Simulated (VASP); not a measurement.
Write the native input for VASP 6.6.1 that does the following.

```yaml
Task: single point
Functional: PBEsol
Potentials_or_basis: VASP PAW PBE potentials, release 64 (Cd, Ag)
Cutoff: 520 eV
k_mesh: 14 × 14 × 14
Occupations: gaussian, width 0.15 eV
Spin: no spin polarisation
Dipole_correction: no
Further_INCAR_settings: ALGO = Fast; EDIFF = 1e-07; NBANDS = 18
```

The structure of CdAg lies in POSCAR:

```
CdAg
1.0
    3.2467500000      0.0000000000      0.0000000000
    0.0000000000      3.2467500000      0.0000000000
    0.0000000000      0.0000000000      3.2467500000
Cd Ag
1 1
Direct
    0.5000000000      0.5000000000      0.5000000000
    0.0000000000      0.0000000000      0.0000000000
```

This cell differs from its parent crystal: strain -0.025 along x and y, -0.025 along z.

The input as run:

INCAR

```
PREC     = Accurate       # precision mode
ENCUT    = 520            # plane-wave cutoff, eV
EDIFF    = 1E-7           # SCF threshold, eV
ISMEAR   = 0              # smearing method
SIGMA    = 0.15           # smearing width, eV
LREAL    = F              # projectors in reciprocal space
LASPH    = T              # aspherical terms in the spheres
NELM     = 80             # most SCF steps
ALGO     = Fast           # electronic algorithm
ISIF     = 2              # what is computed and relaxed
LWAVE    = F              # write WAVECAR
LCHARG   = F              # write CHGCAR
GGA      = PS             # functional
NBANDS   = 18             # bands
```

KPOINTS

```
Automatic mesh
0
Gamma
  14 14 14
```

Potentials or basis: VASP PAW PBE potentials, release 64 (Cd, Ag).

The run is started by

```bash
$ cat potpaw_PBE.64/Cd/POTCAR potpaw_PBE.64/Ag/POTCAR > POTCAR
$ mpirun -np 1 vasp_std > vasp.out
```

It gave:

| Property | Result |
| --- | --- |
| Pressure | 6.9 GPa |

Caveat: the cell differs from its parent crystal (strain -0.025 along x and y, -0.025 along z); the PAW data sets were made with another functional, which shifts forces and pressure a little.

Run time: 25 s on 1 thread of Intel(R) Xeon(R) Platinum 8488C (Sapphire Rapids), with other jobs on the host, peak memory 0.19 GiB.
